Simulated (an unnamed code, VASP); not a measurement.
# BN: VASP beside the unnamed code, part 3 of 3

Wanted: the spread between two codes on one cell, functional and k mesh. The cell is taken from a series of runs on this material, whose earlier steps may have relaxed, scaled, displaced or heated it; both programs get it as it stands.

VASP 6.6.1 and the unnamed code.

So far: Starting point; VASP: zone-centre phonons, LDA.

### Step 3. The unnamed code: zone-centre phonons, LDA

Level of this step: the unnamed code beside VASP: Kohn-Sham DFT, plane waves, LDA (unnamed code).

The unnamed code runs on its PAW soft_1 files.

The same cell, functional (in two slightly different forms) and mesh now go to the unnamed code, which takes its cutoff from its data sets.

File input.yaml:

```yaml
crystal:
  lattice:
    - [2.4883378727, 0.0, 0.0]
    - [-1.2441689363, 2.1549638109, 0.0]
    - [0.0, 0.0, 6.4922271632]
  atoms:
    - { symbol: B, position: [0.3333333333, 0.6666666667, 0.25] }
    - { symbol: B, position: [0.6666666667, 0.3333333333, 0.75] }
    - { symbol: "N", position: [0.3333333333, 0.6666666667, 0.75] }
    - { symbol: "N", position: [0.6666666667, 0.3333333333, 0.25] }
kpoints:
  mp_grid: { grid: [12, 12, 4] }
hamiltonian:
  xc: lda
  pseudopotentials: { kind: paw, paw: { folder: soft_1 }, xc_functional: pbe }
scf:
  occupations: { method: fixed }
output:
  eigenvalues: true
phonons:
  method: dfpt
  dielectric: true
  rigid_motions: translations
  raman: true
```

Launch:

```bash
$ dft run input.yaml --threads 4 --pin off --max-ram 10240MiB --backend cpu --events-out ev --progress --plain --runs-dir out
```

Numbers of over 12 decimals in the logs are rounded to 6 here.

The program printed:

```text
Engine: dft, aarch64-unknown-linux-gnu
Pseudopotentials: kind: paw
Pseudopotential: B, paw, valence charge 3, recommended cutoff 420 eV (normal), soft_1/B.paw
Pseudopotential: N, paw, valence charge 5, recommended cutoff 420 eV (normal), soft_1/N.paw
Functional definition: SPW92
  exchange = slater_x
  correlation = pw_c
Crystal: 4 atoms, lattice volume = 34.813 Å³
Basis set: ecut = 420 eV, 663 PW (Γ), exchange–correlation on 36×36×96 points (8 copies of the dense FFT grid, shifted against one another)
Bands: 12, of which v1, the nominal top of the filled ones, is band 8 counted from 1 (7 counted from 0)
Symmetry: 24 space group operations
k-points: 164 of 576 (irreducible under 2 space group operations, time reversal used)
Non-local potential: B, projectors of the file, l = 0: 2, l = 1: 2, l = 2: 1
Non-local potential: N, projectors of the file, l = 0: 2, l = 1: 2, l = 2: 1
PAW form: soft (Blöchl's): semilocal exchange-correlation on the pseudo side does not see the compensation charge
PAW frozen core: B, regenerated for the run's functional, and the local potential with it (the file was generated under x = pbe(κ = 0.804, μ = 0.219515), c = pbe(β = 0.066725))
PAW frozen core: N, regenerated for the run's functional, and the local potential with it (the file was generated under x = pbe(κ = 0.804, μ = 0.219515), c = pbe(β = 0.066725))
PAW one-centre angular grid: B, 110 points (default); XC on 64 Gauss nodes
PAW one-centre angular grid: N, 110 points (default); XC on 64 Gauss nodes
Initial density: superposition of atomic densities (chi_scale 0.1, normalization cell, long waves kept (reshape's long-wave potential 0.01 eV rms))
Initial wavefunctions: pseudopotential atomic-orbital guess
Functional: x = slater, c = lda
SCF iter   1: F=—  HF=-1055.602860 eV  |F-HF|=—  |Δ(HF+E_count)|=         —  Δρ=1.50e-1  dr2=7.55e0  ethr=3.10e-3  ⟨swp⟩=4.9  Hψ=10455  notcnv=0  defer=228
preconditioner: auto → none  [insulator: Δε(μ)=5.712 eV  Ē_g=17.133 eV  n_scr=4 (ndim 8)  ℏωp=25.2 eV  f_vac=0.000  ε∞_Penn≈3.2]
SCF iter   2: F=—  HF=-1053.017104 eV  |F-HF|=—  |Δ(HF+E_count)|=    2.59e0  Δρ=7.09e-2  dr2=9.51e-1  ethr=3.10e-3  ⟨swp⟩=3.1  Hψ=5634  notcnv=0  defer=324
SCF iter   3: F=—  HF=-1052.731914 eV  |F-HF|=—  |Δ(HF+E_count)|=   2.85e-1  Δρ=2.26e-2  dr2=9.87e-2  ethr=3.10e-3  ⟨swp⟩=2.4  Hψ=4298  notcnv=0  defer=317
SCF iter   4: F=—  HF=-1052.706126 eV  |F-HF|=—  |Δ(HF+E_count)|=   2.58e-2  Δρ=8.11e-3  dr2=1.22e-2  ethr=6.17e-4  ⟨swp⟩=2.2  Hψ=3008  notcnv=0  defer=328
SCF iter   5: F=—  HF=-1052.703380 eV  |F-HF|=—  |Δ(HF+E_count)|=   2.75e-3  Δρ=1.14e-3  dr2=2.02e-4  ethr=7.60e-5  ⟨swp⟩=2.9  Hψ=3580  notcnv=0  defer=328
SCF iter   6: F=—  HF=-1052.703360 eV  |F-HF|=—  |Δ(HF+E_count)|=   1.96e-5  Δρ=1.43e-4  dr2=4.02e-6  ethr=1.26e-6  ⟨swp⟩=1.9  Hψ=2998  notcnv=0  defer=312
SCF iter   7: F=—  HF=-1052.703359 eV  |F-HF|=—  |Δ(HF+E_count)|=   1.51e-6  Δρ=4.85e-6  dr2=4.87e-9  ethr=2.51e-8  ⟨swp⟩=2.4  Hψ=3218  notcnv=0  defer=40
SCF iter   8: F=—  HF=-1052.703359 eV  |F-HF|=—  |Δ(HF+E_count)|=   3.76e-7  Δρ=6.91e-7  dr2=1.19e-10  ethr=3.04e-11  ⟨swp⟩=2.6  Hψ=3160  notcnv=0  defer=9
SCF iter   9: F=-1052.703359 eV  HF=-1052.703359 eV  |F-HF|=0.00e0  |Δ(HF+E_count)|=  3.07e-11  Δρ=4.75e-8  dr2=4.64e-13  ethr=1.00e-12  ⟨swp⟩=7.6  Hψ=12152  notcnv=0
SCF 1 converged in 9 iterations: F = -1052.703359 eV  dr2 = 4.64e-13
  greatest PAW one-centre occupation: 0.795 electrons in one spin orbital (limit 2), on the N atom at site 3 (counted from 0), in its partial waves of l = 0
DFPT response loops at Γ: preconditioner auto → Resta (q_TF=auto, 2.397 Å⁻¹)  ε∞=3.8 (no band partly filled); β = 1.00, the filter's whole step (`scf.mixing.beta` (0.50) is not read by the response loops at its default; to damp them type it under 1.00, their step now; it binds the ground state too); Broyden in place of MSR1
── the response to a field inside a basis, on 16×16×6 k-points: an SCF that follows is theirs, and a resumed run solves both again ──
Bands: 9, of which v1, the nominal top of the filled ones, is band 8 counted from 1 (7 counted from 0)
k-points: 216
Initial density: handed on by an earlier stage of this run
Initial wavefunctions: pseudopotential atomic-orbital guess (no wavefunctions were taken with the density)
Eigensolver: Dense (216 Hₖ)
SCF iter   1: F=—  HF=-1052.706731 eV  |F-HF|=—  |Δ(HF+E_count)|=         —  Δρ=4.25e-4  dr2=8.19e-6  ethr=1.00e-1
preconditioner: auto → none  [insulator: Δε(μ)=4.087 eV  Ē_g=13.118 eV  n_scr=4 (ndim 8)  ℏωp=25.2 eV  f_vac=0.009  ε∞_Penn≈4.7]
SCF iter   2: F=—  HF=-1052.706731 eV  |F-HF|=—  |Δ(HF+E_count)|=   5.75e-7  Δρ=2.06e-4  dr2=2.22e-6  ethr=5.12e-8
SCF iter   3: F=—  HF=-1052.706732 eV  |F-HF|=—  |Δ(HF+E_count)|=   7.33e-7  Δρ=6.53e-5  dr2=7.61e-7  ethr=1.39e-8
SCF iter   4: F=—  HF=-1052.706732 eV  |F-HF|=—  |Δ(HF+E_count)|=   2.05e-7  Δρ=5.69e-6  dr2=3.05e-9  ethr=4.76e-9
SCF iter   5: F=-1052.706732 eV  HF=-1052.706732 eV  |F-HF|=1.36e-12  |Δ(HF+E_count)|=  2.44e-10  Δρ=3.80e-7  dr2=1.34e-11  ethr=1.91e-11
SCF 1 converged in 5 iterations: F = -1052.706732 eV  dr2 = 1.34e-11
DFPT response loops at Γ: mixed as the last ones told, above
DFPT response loops at Γ: mixed as the last ones told, above
DFPT response loops at Γ: mixed as the last ones told, above
SCF converged after 9 iterations
Free energy (F): -1052.703359 eV
Harris-Foulkes:  -1052.703359 eV  (|F-HF|=0.00e0)
Internal energy: -1052.703359 eV  (E = F + TS)
E sigma→0 (E₀):  -1052.703359 eV
Fermi energy:    4.823169 eV
--- Per-component energies (eV) ---
  E_band       = -36.794747
  E_kinetic    = 363.763137
  E_local      = -642.409206  (includes V_loc(G=0)·N_el)
  E_nonlocal   = 90.321737
  E_hartree    = 214.102395
  E_xc         = -182.175119
  E_vxc        = -225.883432  (∫ρ·V_xc dr)
  E_paw        = -384.106343  (= ΣΔE_a)
  E_vpaw       = -50.793595  (= ΣTr[D̂ρ^β])
  E_aug_tail   = 0.001806  (compensation charges beyond the density's cutoff)
  E_ewald      = -512.453522
  E_core_change = 0.251757  (= ΣΔE_core)
  E_smearing   = -0.000000  (= −TS)
  E_closure    = -0.000000  (closes the sum)
  Σ components = -1052.703359   (vs F -1052.703359, Δ=0.00e0)
--- Band table (eV; the first three rows and the last of 164) ---
  k-point 0: bands = [... 4 lower, 3.4913, 3.4913, 3.5365, 3.5365, 9.9097, 15.1810, 16.4083, 16.4083]
  k-point 1: bands = [... 4 lower, 3.4978, 3.4978, 3.5299, 3.5299, 10.6790, 14.3268, 16.4297, 16.4297]
  k-point 2: bands = [... 4 lower, 3.5141, 3.5141, 3.5141, 3.5141, 12.4698, 12.4698, 16.4819, 16.4819]
  k-point 163: bands = [... 4 lower, -1.0597, -1.0597, 3.6185, 3.6185, 10.4331, 10.4331, 16.7675, 16.7675]
--- Phonons (Γ-DFPT): 4 representative perturbations + reference, on 164 of 576 k-points (Σ response iterations 12) ---
  k mesh reduced under 2 symmetry operations, with k and −k counted as one. Each operation leaves every solved perturbation unchanged. A smaller set is not considered because the run solves the response to a homogeneous field
  ASR residual: 2.778e-5 → 0.000e0 eV/Å²; symmetrization residual: 7.244e-7 eV/Å²
  ASR residual per site (eV/Å²): 8.05e-6 8.05e-6 2.78e-5 2.78e-5
  Γ frequencies (cm⁻¹): 0.00 0.00 0.00 49.97 49.97 112.94 752.20 811.34 1385.72 1385.72 1385.79 1385.79
  ε∞ (high-frequency dielectric tensor):
        4.891591     0.000000     0.000000
       -0.000000     4.891591     0.000000
        0.000000     0.000000     2.853077
  ε⁰ (static dielectric tensor: ions relaxed, cell fixed):
        6.659495     0.000000     0.000000
       -0.000000     6.659495     0.000000
        0.000000     0.000000     3.383221
  ε⁰ − ε∞ (ionic part):
        1.767904     0.000000     0.000000
        0.000000     1.767904     0.000000
        0.000000     0.000000     0.530144
  softest optical mode at Γ: 49.97 cm⁻¹; the repairs (sum rule, projections) moved no ω² at Γ by more than (0.87 cm⁻¹)²
  Born effective charges Z* (e; rows j = field, columns β = displacement):
    site 0:
         2.70696    0.00000    0.00000
         0.00000    2.70696    0.00000
         0.00000    0.00000    0.80461
    site 1:
         2.70696    0.00000    0.00000
         0.00000    2.70696    0.00000
         0.00000    0.00000    0.80461
    site 2:
        -2.70696   -0.00000    0.00000
        -0.00000   -2.70696    0.00000
         0.00000    0.00000   -0.80461
    site 3:
        -2.70696   -0.00000    0.00000
        -0.00000   -2.70696    0.00000
         0.00000    0.00000   -0.80461
  Z* charge neutrality: 5.635e-6 e pre-enforcement
  k-mesh period / interband length: 29.9 Å / 1.37 Å = 21.87 at k = (0.0000, -0.5000, 0.2500), direct gap 4.721 eV — 14 or more, which is no proof of convergence
  Raman tensors (in the event stream and the table raman_tensors.tsv): an entry may err by 1.9e-2 Å², one of the second-order susceptibility by 1.0e-20 pm/V (basis, points and sum rule); their sum over the sites missed zero by 3.553e-15 Å² ahead of its enforcement
  optical modes at Γ without the LO–TO term, one row a degenerate level:
      ω (cm⁻¹)  modes    IR ((D/Å)²/amu)  static Raman (Å⁴/amu)  depolarisation
         49.97      2             0.0000                 0.0832           0.750
        112.94      1             0.0000                 0.0000               —
        752.20      1             4.8960                 0.0000               —
        811.34      1             0.0000                 0.0000               —
       1385.72      2             0.0000               744.8422           0.750
       1385.79      2           110.8319                 0.0000               —
  optical modes at Γ + LO–TO along q̂ = [1.0000, 0.0000, 0.0000]:
      ω (cm⁻¹)  modes    IR ((D/Å)²/amu)  static Raman (Å⁴/amu)  depolarisation
         49.97      2             0.0000                 0.0832           0.750
        112.94      1             0.0000                 0.0000               —
        752.20      1             4.8960                 0.0000               —
        811.34      1             0.0000                 0.0000               —
       1385.72      2             0.0000               744.8422           0.750
       1385.79      1            55.4160                 0.0000               —
       1616.93      1            55.4160                 0.0000               —
  optical modes at Γ + LO–TO along q̂ = [0.0000, 1.0000, 0.0000]:
      ω (cm⁻¹)  modes    IR ((D/Å)²/amu)  static Raman (Å⁴/amu)  depolarisation
         49.97      2             0.0000                 0.0832           0.750
        112.94      1             0.0000                 0.0000               —
        752.20      1             4.8960                 0.0000               —
        811.34      1             0.0000                 0.0000               —
       1385.72      2             0.0000               744.8422           0.750
       1385.79      1            55.4160                 0.0000               —
       1616.93      1            55.4160                 0.0000               —
  optical modes at Γ + LO–TO along q̂ = [0.0000, 0.0000, 1.0000]:
      ω (cm⁻¹)  modes    IR ((D/Å)²/amu)  static Raman (Å⁴/amu)  depolarisation
         49.97      2             0.0000                 0.0832           0.750
        112.94      1             0.0000                 0.0000               —
        811.34      1             0.0000                 0.0000               —
        819.11      1             4.8960                 0.0000               —
       1385.72      2             0.0000               744.8422           0.750
       1385.79      2           110.8319                 0.0000               —
```

It took 94 s on 4 threads of Arm Neoverse V2, shared host; peak memory 1.3 GiB.

In the SCF lines HF is the Harris–Foulkes energy and dr2 the Hartree energy of the density residual, in eV; the loop may stop once dr2 is under the threshold and the program's other checks hold. Hψ counts applications of the Hamiltonian.

### Step 4. Comparison

Known differences besides the potentials themselves: fixed occupations in the unnamed code, narrow Gaussian smearing in VASP; VASP's response is taken on the typed mesh, the unnamed code refines its own for the field response alone; the cutoff is 420 eV in the unnamed code and 600 eV in VASP; VASP's log shows a relativistic correction to its local exchange, the unnamed code's none. Total energies have different zeros and are not compared.

Both answers:

```csv
quantity,unnamed code,VASP,difference
ε∞ xx,4.89,4.90,-0.15 %
ε∞ yy,4.89,4.90,-0.15 %
ε∞ zz,2.85,2.86,-0.09 %
Born charge of B1 (mean of the diagonal) (e),2.07,2.07,0.00
Born charge of N3 (mean of the diagonal) (e),-2.07,-2.07,0.00
optical mode 1 to 2 (cm⁻¹),50.0,48.7,+1.3
optical mode 3 (cm⁻¹),112.9,110.6,+2.16 %
optical mode 4 (cm⁻¹),752.2,752.5,-0.04 %
optical mode 5 (cm⁻¹),811.3,812.1,-0.09 %
optical mode 6 to 9 (cm⁻¹),1385.7,1383.5,+0.16 %
```

Modes are paired by rising frequency, not by their patterns, so a pair may set unlike modes beside each other; they are those without the splitting of longitudinal modes.

### Step 5. Outcome

```
r.m.s. difference of the optical zone-centre modes, each program's sorted by frequency (zone-centre phonons, LDA) : 1.8 cm⁻¹
difference in optical mode 3 (zone-centre phonons, LDA)                                                           : +2.2 %
```

What this shows: The r.m.s. difference of the optical zone-centre modes, each program's sorted by frequency is 1.8 cm⁻¹ (zone-centre phonons, LDA). Among the rows given in per cent, the largest difference of the zone-centre phonons, LDA pair is in optical mode 3, +2.2 %. Such differences can come from data sets, numerical settings and the points named under the comparisons, not from the functional's error against experiment.

[Lines on the potential files, build, host, timing and source positions are cut from VASP's logs without a mark.]

[Logs are printed without paths, hosts, clocks, repeated set-up lines and the standing remarks that a program may print on its own settings, such as how far it seeks lower states.]

[Hosts, paths, dates, database ids (printed as entryN), source tags and the programs' standing remarks are cut or masked in the printed files.]

[VASP runs that did not converge can be left out without a line of their own.]
